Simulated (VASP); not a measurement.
Si: single point with PBE

Crystal: Si.

```xyz
2
Lattice="0.0000 2.7856 2.8889 2.7856 0.0000 2.8889 2.7856 2.7856 0.0000" Properties=species:S:1:pos:R:3 pbc="T T T"
Si    2.7856    2.7856    2.8889
Si    4.1784    4.1784    4.3334
```

- Program: VASP 6.6.1
- Task: single point
- Functional: PBE
- Potentials or basis: VASP PAW PBE potentials, release 64 (Si)
- Cutoff: 520 eV
- k mesh: 10 × 10 × 10
- Occupations: gaussian, width 0.05 eV
- Spin: no spin polarisation
- Dipole correction: no
- Further INCAR settings: ALGO = Normal; EDIFF = 1e-06; NBANDS = 11

* Pressure: -6.7 GPa
* Band gap on the k mesh: 0.57 eV (least direct gap 2.02 eV)

Stress tensor (GPa, compression positive):
```
-5.52  0.00  0.00
 0.00 -5.52  0.00
 0.00  0.00 -9.10
```

Levels at points of the mesh, in eV from the valence-band top:
| k point | band 1 | band 2 | band 3 | band 4 | band 5 | band 6 | band 7 | band 8 |
| --- | --- | --- | --- | --- | --- | --- | --- | --- |
| (0.00, 0.00, 0.00) | -11.30 | -0.25 | 0.00 | 0.00 | 2.02 | 2.39 | 2.39 | 2.52 |
| (0.50, 0.00, 0.00) | -9.24 | -6.56 | -1.34 | -1.02 | 1.02 | 3.21 | 3.40 | 7.49 |
| (0.50, 0.50, 0.00) | -7.68 | -7.68 | -2.48 | -2.48 | 1.01 | 1.01 | 9.09 | 9.09 |
| (0.50, 0.00, 0.50) | -7.50 | -7.50 | -2.73 | -2.73 | 0.74 | 0.74 | 8.96 | 8.96 |

It took 21 s on 1 thread of AMD EPYC 9R45 96-Core Processor (Zen 5) (shared host), peak memory 0.15 GiB.

Caveat: the cell stands under tension. A k mesh can miss the band edges.
